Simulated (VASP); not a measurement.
# Rb3Hg (Pm-3m) in VASP: single point with PBEsol

Aim: the single point of Rb3Hg with PBEsol.

All numbers are computed with VASP 6.6.1; they aren't measurements. Logs are shortened: lines on timing, memory, paths and dates and some standing lists are left out, and cuts for length are marked.

### 1 The cell of the first run

Symmetry: Pm-3m, No. 221, cubic system. Conventional cell: a = 6.567 Å, b = 6.567 Å, c = 6.567 Å, α = 90.00°, β = 90.00°, γ = 90.00°.

### 2 Single point, PBEsol (strained)

Contents of INCAR:

```
PREC     = Accurate       # precision mode
ENCUT    = 520            # plane-wave cutoff, eV
EDIFF    = 1E-6           # SCF threshold, eV
ISMEAR   = 0              # smearing method
SIGMA    = 0.1            # smearing width, eV
LREAL    = F              # projectors in reciprocal space
LASPH    = T              # aspherical terms in the spheres
NELM     = 100            # most SCF steps
ALGO     = Normal         # electronic algorithm
ISIF     = 2              # what is computed and relaxed
LWAVE    = F              # write WAVECAR
LCHARG   = F              # write CHGCAR
GGA      = PS             # functional
NBANDS   = 28             # bands
```

Contents of KPOINTS:

```
regular mesh
0
Gamma
  8 8 8
```

Contents of POSCAR:

```
Rb3Hg
1.0
    6.5669743776      0.0000000000      0.0000000000
    0.0000000000      6.5669743776      0.0000000000
    0.0000000000      0.0000000000      6.5669743776
Rb Hg
3 1
Direct
    0.0000000000      0.5000000000      0.5000000000
    0.5000000000      0.0000000000      0.5000000000
    0.5000000000      0.5000000000      0.0000000000
    0.0000000000      0.0000000000      0.0000000000
```

Potentials or basis: VASP PAW PBE potentials, release 64 (Rb_sv, Hg).

Started as:

```bash
$ cat potpaw_PBE.64/Rb_sv/POTCAR potpaw_PBE.64/Hg/POTCAR > POTCAR
$ mpirun -np 1 vasp_std > vasp.out
```

OUTCAR:

```text
PREC = Accurate
   ENCUT = 520
   EDIFF = 1E-6
   ISMEAR = 0
   LREAL = F
   LASPH = T
   NELM = 100
   ISIF = 2
   GGA = PS

 ion  position               nearest neighbor table
   1  0.000  0.500  0.500-   2 4.64   3 4.64   4 4.64   3 4.64   4 4.64   2 4.64   4 4.64   4 4.64
                             2 4.64   3 4.64   3 4.64   2 4.64
   2  0.500  0.000  0.500-   1 4.64   3 4.64   4 4.64   3 4.64   4 4.64   1 4.64   3 4.64   3 4.64
                             1 4.64   4 4.64   4 4.64   1 4.64
   3  0.500  0.500  0.000-   1 4.64   2 4.64   4 4.64   1 4.64   2 4.64   2 4.64   4 4.64   2 4.64
                             1 4.64   4 4.64   1 4.64   4 4.64
   4  0.000  0.000  0.000-   1 4.64   2 4.64   3 4.64   1 4.64   2 4.64   1 4.64   3 4.64   1 4.64
                             2 4.64   3 4.64   2 4.64   3 4.64

  LATTYP: Found a simple cubic cell.
 ALAT       =     6.5669743776

  Lattice vectors:

 A1 = (   6.5669743776,   0.0000000000,   0.0000000000)
 A2 = (   0.0000000000,   6.5669743776,   0.0000000000)
 A3 = (   0.0000000000,   0.0000000000,   6.5669743776)

Analysis of symmetry for initial positions (statically):
=====================================================================
 Subroutine PRICEL returns:
 Original cell was already a primitive cell.

 Routine SETGRP: Setting up the symmetry group for a
 simple cubic supercell.

 Subroutine GETGRP returns: Found 48 space group operations
 (whereof 48 operations were pure point group operations)
 out of a pool of 48 trial point group operations.

The static configuration has the point symmetry O_h .

Analysis of symmetry for dynamics (positions and initial velocities):
=====================================================================
 Subroutine PRICEL returns:
 Original cell was already a primitive cell.

 Routine SETGRP: Setting up the symmetry group for a
 simple cubic supercell.

 Subroutine GETGRP returns: Found 48 space group operations
 (whereof 48 operations were pure point group operations)
 out of a pool of 48 trial point group operations.

The dynamic configuration has the point symmetry O_h .

 Subroutine INISYM returns: Found 48 space group operations
 (whereof 48 operations are pure point group operations),
 and found     1 'primitive' translations

----------------------------------------------------------------------------------------

                                     Primitive cell

  volume of cell :     283.2018

  direct lattice vectors                    reciprocal lattice vectors
     6.566974378  0.000000000  0.000000000     0.152277128  0.000000000  0.000000000
[... 93 lines left out ...]
   NSW    =      0    number of steps for IOM
   IBRION =     -1    ionic relax: 0-MD 1-quasi-New 2-CG
   NFREE  =      0    steps in history (QN), initial steepest desc. (CG)
   ISIF   =      2    stress and relaxation
   ISYM   =      2    0-nonsym 1-usesym 2-fastsym
   POTIM  = 0.5000    time-step for ionic-motion
   TEBEG  =    0.0;   TEEND  =   0.0 temperature during run
   PSTRESS=    0.0 pullay stress
   NELECT =      39.0000    total number of electrons
   NUPDOWN=      -1.0000    fix difference up-down
   EMIN   =  10.00;   EMAX   =-10.00  energy-range for DOS
   EFERMI =   0.00;   METHOD = LEGACY
   ISMEAR =     0;   SIGMA  =   0.10  broadening in eV -4-tet -1-fermi 0-gaus
   EFERMI_NEDOS =   21; number of points for ismear=-14 and -15
   IALGO  =     38    algorithm
   IMIX   =      4    mixing-type and parameters
     AMIX     =   0.40;   BMIX     =  1.00
     AMIX_MAG =   1.60;   BMIX_MAG =  1.00
  volume/ion in A,a.u.               =      70.80       477.78
  Fermi-wavevector in a.u.,A,eV,Ry     =   0.845404  1.597582  9.724195  0.714708
  Thomas-Fermi vector in A             =   1.960587
   LORBIT       =      0    0 simple, 1 ext, 2 COOP (PROOUT), +10 PAW based schemes
   GGA     = PS    functional components
   LHFCALC =     F    Hartree Fock is set to
   AEXX    =    0.0000 exact exchange contribution
   IVDW    =     0    specifies the selected vdW correction
   LEPSILON=     F    determine dielectric tensor
   LRPA    =     F    only Hartree local field effects (RPA)
 non-spin polarized calculation
 Gauss-broadening in eV      SIGMA  =   0.10
  energy-cutoff  :      520.00
  volume of cell :      283.20
 maximum number of plane-waves:      7689
 NGX is ok and might be reduce to    50
   NGX = 25   NGY = 25   NGZ = 25

 number of electron      39.0000002 magnetization

 Free energy of the ion-electron system (eV)
  ---------------------------------------------------
  ext. energy  EPLUGINS =         0.00000000
  ---------------------------------------------------
  free energy    TOTEN  =        -3.56100180 eV

  energy without entropy =       -3.54168789  energy(sigma->0) =       -3.55134484

 E-fermi :   0.1855     XC(G=0):  -6.1507

 val. band max:        0.1738744698   @ k =   0.3750   0.2500   0.2500
 cond. band min:       0.1948215055   @ k =   0.5000   0.5000   0.1250
 fundamental gap:      0.0209470358
 Fermi energy:         0.1855221339

 k-point     1 :       0.0000    0.0000    0.0000
  band No.  band energies     occupation
      1     -28.6287      2.00000
      2     -28.6164      2.00000
      3     -28.6164      2.00000
      4     -12.7974      2.00000
      5     -12.7974      2.00000
      6     -12.7974      2.00000
[... 733 lines left out ...]
     27       3.1721      0.00000
     28       3.3227      0.00000

 [... further k-points ...]

------------------------ aborting loop because EDIFF is reached ----------------------------------------

  FORCE on cell =-STRESS in cart. coord.  units (eV):
  Direction    XX          YY          ZZ          XY          YZ          ZX
  --------------------------------------------------------------------------------------
  -------------------------------------------------------------------------------------
  Total       -1.0266583     -1.0266583     -1.0266583      0.0000000      0.0000000      0.0000000
  in kB       -5.8081862     -5.8081862     -5.8081862      0.0000000      0.0000000      0.0000000
  external PRESSURE =      -5.8081862 kB  Pullay stress =       0.0000000 kB

 VOLUME and BASIS-vectors are now :
 -----------------------------------------------------------------------------
  energy-cutoff  :      520.00
  volume of cell :      283.20
      direct lattice vectors                 reciprocal lattice vectors
     6.566974378  0.000000000  0.000000000     0.152277128  0.000000000  0.000000000
     0.000000000  6.566974378  0.000000000     0.000000000  0.152277128  0.000000000
     0.000000000  0.000000000  6.566974378     0.000000000  0.000000000  0.152277128

 POSITION                                       TOTAL-FORCE (eV/Angst)
 -----------------------------------------------------------------------------------
      0.00000      3.28349      3.28349         0.000000      0.000000      0.000000
      3.28349      0.00000      3.28349         0.000000      0.000000      0.000000
      3.28349      3.28349      0.00000         0.000000      0.000000      0.000000
      0.00000      0.00000      0.00000         0.000000      0.000000      0.000000
 -----------------------------------------------------------------------------------
    total drift:                                0.000000     -0.000000      0.000000

  FREE ENERGIE OF THE ION-ELECTRON SYSTEM (eV)
  ---------------------------------------------------
  free  energy   TOTEN  =        -3.5610017979 eV

  energy  without entropy=       -3.5416878892  energy(sigma->0) =       -3.55134484
```

stdout:

```text
POSCAR found type information on POSCAR RbHg
 POSCAR found :  2 types and       4 ions
 scaLAPACK will be used
 -----------------------------------------------------------------------------
|                                                                             |
|                                                                             |
|     You enforced a specific xc type in the INCAR file but a different       |
|     I HOPE YOU KNOW WHAT YOU ARE DOING!                                     |
|                                                                             |
 -----------------------------------------------------------------------------

 LDA part: xc-table for (Slater+PW92), standard interpolation
 POSCAR, INCAR and KPOINTS ok, starting setup
 FFT: planning ... GRIDC
 FFT: planning ... GRID_SOFT
 FFT: planning ... GRID
 WAVECAR not read
 entering main loop
```

Wall time 3.8 min (1 thread of AMD EPYC 7R13 (Zen 3), shared host); peak memory 0.47 GiB.

What came out:

| Property | Result |
| --- | --- |
| Free energy | -3.5610 eV |
| Pressure | -0.6 GPa |
| Band gap on the k mesh | zero (an odd number of electrons rules out a gap without spin polarisation) |

Levels at points of the mesh, in eV from the Fermi level:
| k point | band 17 | band 18 | band 19 | band 20 | band 21 | band 22 |
| --- | --- | --- | --- | --- | --- | --- |
| (0.00, 0.00, 0.00) | -6.82 | -4.36 | -0.96 | 1.12 | 1.12 | 1.12 |
| (0.50, 0.00, 0.00) | -6.81 | -4.18 | -1.26 | 0.85 | 0.87 | 1.01 |
| (0.50, 0.50, 0.00) | -6.81 | -4.09 | -0.45 | -0.45 | -0.04 | 1.06 |
| (0.50, 0.50, 0.50) | -6.81 | -4.07 | 0.38 | 0.38 | 0.38 | 0.56 |

Caveat: the cell differs from its parent crystal (strained); the PAW data sets were made with another functional, which shifts forces and pressure a little; spin-orbit coupling is left out, which moves the levels of the heavy elements.
